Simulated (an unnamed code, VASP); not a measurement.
# Si3N4: VASP beside the unnamed code, part 3 of 3

One calculation is typed for both programs; each brings its own data sets. How far apart do they land? The cell is taken from a series of runs on this material, whose earlier steps may have relaxed, scaled, displaced or heated it; both programs get it as it stands.

VASP 6.6.1 and the unnamed code.

So far: Set-up; the unnamed code: dielectric response, PBE; VASP: dielectric response, PBE.

## 3. VASP: dielectric response, PBE (continued)

Level of this step: PBE; plane waves and PAW (Si, N) (VASP).

Numbers of over 12 decimals in the logs are rounded to 6 here.

Parts of OUTCAR (step 3):

```text
ion  position               nearest neighbor table
   1  0.250  0.125  0.875-  12 1.75   9 1.75   8 1.75  13 1.75   4 3.03   6 3.03   2 3.03   5 3.03
                             6 3.03   4 3.03   2 3.03   5 3.03
   2  0.875  0.250  0.125-  10 1.75  11 1.75  12 1.75   9 1.75   5 3.03   6 3.03   1 3.03   6 3.03
                             3 3.03   1 3.03   3 3.03   5 3.03
   3  0.750  0.375  0.625-   7 1.75  10 1.75  11 1.75  14 1.75   6 3.03   5 3.03   4 3.03   5 3.03
                             2 3.03   2 3.03   4 3.03   6 3.03
   4  0.625  0.750  0.375-   7 1.75   8 1.75  13 1.75  14 1.75   3 3.03   5 3.03   1 3.03   6 3.03
                             1 3.03   5 3.03   6 3.03   3 3.03
   5  0.125  0.875  0.250-  11 1.75  12 1.75  13 1.75  14 1.75   1 3.03   4 3.03   3 3.03   2 3.03
                             3 3.03   4 3.03   1 3.03   2 3.03
   6  0.375  0.625  0.750-  10 1.75   8 1.75   9 1.75   7 1.75   4 3.03   1 3.03   2 3.03   1 3.03
                             3 3.03   2 3.03   4 3.03   3 3.03
   7  0.563  0.563  0.563-   4 1.75   3 1.75   6 1.75
   8  0.437  0.500  0.000-   1 1.75   4 1.75   6 1.75
   9  0.500  0.000  0.937-   1 1.75   6 1.75   2 1.75
  10  0.000  0.437  0.500-   6 1.75   3 1.75   2 1.75
  11  0.937  0.500  0.000-   5 1.75   3 1.75   2 1.75
  12  0.063  0.063  0.063-   1 1.75   2 1.75   5 1.75
  13  0.000  0.937  0.500-   1 1.75   4 1.75   5 1.75
  14  0.500  0.000  0.437-   4 1.75   5 1.75   3 1.75

  LATTYP: Found a body centered cubic cell.
 ALAT       =     6.4747000000

 Subroutine GETGRP returns: Found 24 space group operations
 (whereof  3 operations were pure point group operations)

The static configuration has the point symmetry C_3 .
 The point group associated with its full space group is T_d .

 Found     16 irreducible k-points:

   k-points           NKPTS =     16   k-points in BZ     NKDIM =     16   number of bands    NBANDS=     46

   dimension x,y,z NGX =    42 NGY =   42 NGZ =   42
   dimension x,y,z NGXF=    84 NGYF=   84 NGZF=   84

   ENCUT  =  520.0 eV  38.22 Ry    6.18 a.u.  10.43 10.43 10.43*2*pi/ulx,y,z

   NELECT =      64.0000    total number of electrons

 k-points in reciprocal lattice and weights: Automatic mesh
   0.00000000  0.00000000  0.00000000       0.005
   0.16666667  0.00000000  0.00000000       0.056
   0.33333333  0.00000000  0.00000000       0.056
   0.50000000  0.00000000  0.00000000       0.028
   0.16666667  0.16666667  0.00000000       0.111
   0.33333333  0.16666667  0.00000000       0.222
   0.33333333  0.33333333  0.00000000       0.037
   0.16666667  0.16666667  0.16666667       0.037
   0.33333333  0.16666667  0.16666667       0.056
[...]
0.50000000  0.50000000  0.33333333       0.056
   0.50000000  0.50000000  0.50000000       0.005

 average (electrostatic) potential at core
       1 -81.3965       2 -81.3965       3 -81.3965       4 -81.3965       5 -81.3965
       6 -81.3965       7 -59.7661       8 -59.7661       9 -59.7661      10 -59.7661
      11 -59.7661      12 -59.7661      13 -59.7661      14 -59.7661

  Total        1.3956591      1.3956591      1.3956591      0.0000000     -0.0000000     -0.0000000
  in kB       16.4763492     16.4763492     16.4763492      0.0000000     -0.0000000     -0.0000000
  external PRESSURE =      16.4763492 kB  Pullay stress =       0.0000000 kB

  energy-cutoff  :      520.00
  volume of cell :      135.72
      direct lattice vectors                 reciprocal lattice vectors
    -3.237350000  3.237350000  3.237350000     0.000000000  0.154447310  0.154447310
     3.237350000 -3.237350000  3.237350000     0.154447310  0.000000000  0.154447310
     3.237350000  3.237350000 -3.237350000     0.154447310  0.154447310  0.000000000

 POSITION                                       TOTAL-FORCE (eV/Angst)
 -----------------------------------------------------------------------------------
      2.42801      3.23735     -1.61868        -0.000000      0.000000     -0.000000
     -1.61868      2.42801      3.23735        -0.000000      0.000000     -0.000000
      0.80934      3.23735      1.61868        -0.000000      0.000000     -0.000000
      1.61868      0.80934      3.23735        -0.000000      0.000000     -0.000000
      3.23735     -1.61868      2.42801        -0.000000      0.000000     -0.000000
      3.23735      1.61868      0.80934        -0.000000      0.000000     -0.000000
      1.82198      1.82198      1.82198        -0.009036     -0.009036     -0.009036
      0.20331     -0.20331      3.03404        -0.009036      0.009036      0.009036
      1.41537      4.65272     -1.41537         0.009036      0.009036     -0.009036
      3.03404      0.20331     -0.20331         0.009036     -0.009036      0.009036
     -1.41537      1.41537      4.65272        -0.009036      0.009036      0.009036
      0.20331      0.20331      0.20331        -0.009036     -0.009036     -0.009036
      4.65272     -1.41537      1.41537         0.009036     -0.009036      0.009036
     -0.20331      3.03404      0.20331         0.009036      0.009036     -0.009036
 -----------------------------------------------------------------------------------
    total drift:                                0.000001      0.000001      0.000001

 MACROSCOPIC STATIC DIELECTRIC TENSOR (including local field effects in DFT)
 ------------------------------------------------------
           4.678630    -0.000000    -0.000000
          -0.000000     4.678630    -0.000000
           0.000000    -0.000000     4.678630
 ------------------------------------------------------

 PIEZOELECTRIC TENSOR (including local field effects)  for field in x, y, z        (C/m^2)
          XX          YY          ZZ          XY          YZ          ZX
  --------------------------------------------------------------------------------
  x    -0.00000     0.00000    -0.00000     0.00000     0.23840     0.00000
  y     0.00000     0.00000     0.00000     0.00000     0.00000     0.23840
  z     0.00000     0.00000     0.00000     0.23840     0.00000     0.00000

 BORN EFFECTIVE CHARGES (including local field effects) (in |e|, cummulative output)
 ---------------------------------------------------------------------------------
 ion    1
    1     3.51724     0.00000    -0.00000
    2    -0.00000     3.33210    -0.00405
    3    -0.00000     0.00405     3.33210
 ion    2
    1     3.33210    -0.00000     0.00405
    2    -0.00000     3.51724     0.00000
    3    -0.00405    -0.00000     3.33210
 ion    3
    1     3.51724    -0.00000    -0.00000
    2    -0.00000     3.33210     0.00405
    3     0.00000    -0.00405     3.33210
 ion    4
    1     3.33210    -0.00000    -0.00405
    2    -0.00000     3.51724     0.00000
    3     0.00405     0.00000     3.33210
 ion    5
    1     3.33210    -0.00405    -0.00000
    2     0.00405     3.33210     0.00000
    3     0.00000    -0.00000     3.51724
 ion    6
    1     3.33210     0.00405     0.00000
    2    -0.00405     3.33210     0.00000
    3     0.00000    -0.00000     3.51724
 ion    7
    1    -2.54536     0.36482     0.41774
    2     0.41774    -2.54536     0.36482
    3     0.36482     0.41774    -2.54536
 ion    8
    1    -2.54536    -0.41774    -0.36482
    2    -0.36482    -2.54536     0.41774
    3    -0.41774     0.36482    -2.54536
 ion    9
    1    -2.54536     0.36482    -0.41774
    2     0.41774    -2.54536    -0.36482
    3    -0.36482    -0.41774    -2.54536
 ion   10
    1    -2.54536    -0.41774     0.36482
    2    -0.36482    -2.54536    -0.41774
    3     0.41774    -0.36482    -2.54536
 ion   11
    1    -2.54536    -0.36482    -0.41774
    2    -0.41774    -2.54536     0.36482
    3    -0.36482     0.41774    -2.54536
 ion   12
    1    -2.54536     0.41774     0.36482
    2     0.36482    -2.54536     0.41774
    3     0.41774     0.36482    -2.54536
 ion   13
    1    -2.54536    -0.36482     0.41774
    2    -0.41774    -2.54536    -0.36482
    3     0.36482    -0.41774    -2.54536
 ion   14
    1    -2.54536     0.41774    -0.36482
    2     0.36482    -2.54536    -0.41774
    3    -0.41774    -0.36482    -2.54536
```

The gap is read on the k-mesh alone, so it is an upper bound where the band edges lie off the mesh. Energies printed during the response cycles are not total energies of the cell.

## 4. Side by side

Known differences besides the potentials themselves: fixed occupations in the unnamed code, narrow Gaussian smearing in VASP; the cutoff is 420 eV in the unnamed code and 520 eV in VASP. Total energies have different zeros and are not compared.

Both answers:

```csv
quantity,unnamed code,VASP,difference
ε∞ xx,4.69,4.68,+0.27 %
ε∞ yy,4.69,4.68,+0.27 %
ε∞ zz,4.69,4.68,+0.27 %
Born charge of Si1 (mean of the diagonal) (e),3.42,3.39,+0.02
Born charge of N7 (mean of the diagonal) (e),-2.56,-2.55,-0.02
```

## 5. Results

- difference in ε∞ xx (dielectric response, PBE): 0.27 %

The difference in ε∞ xx is 0.27 % (dielectric response, PBE), within the 5 % picked in this series as the mark of a large difference. How closely two codes agree says nothing of how well the functional describes the real material.

Wall times of the underlying runs (dielectric response, PBE, Si3N4, 14 atoms, k-mesh 6×6×6), on shared hosts:

| program | cutoff | hardware | wall time |
| --- | --- | --- | --- |
| VASP | 520 eV | 4 MPI ranks of Intel Xeon Platinum 8259CL at 2.50GHz (Skylake/Cascade Lake) | not given |
| unnamed code | 420 eV | 1 × NVIDIA H100 80GB HBM3 (shared by up to 3 runs) with 3 threads of AMD EPYC 7R13 (Zen 3) | 17 s |

[Lines on the potential files, build, host, timing and source positions are cut from VASP's logs without a mark.]

[Logs are printed without paths, hosts, clocks, repeated set-up lines and the standing remarks that a program may print on its own settings, such as how far it seeks lower states.]

[Hosts, paths, dates, database ids (printed as entryN), source tags and the programs' standing remarks are cut or masked in the printed files.]

[VASP runs that did not converge can be left out without a line of their own.]
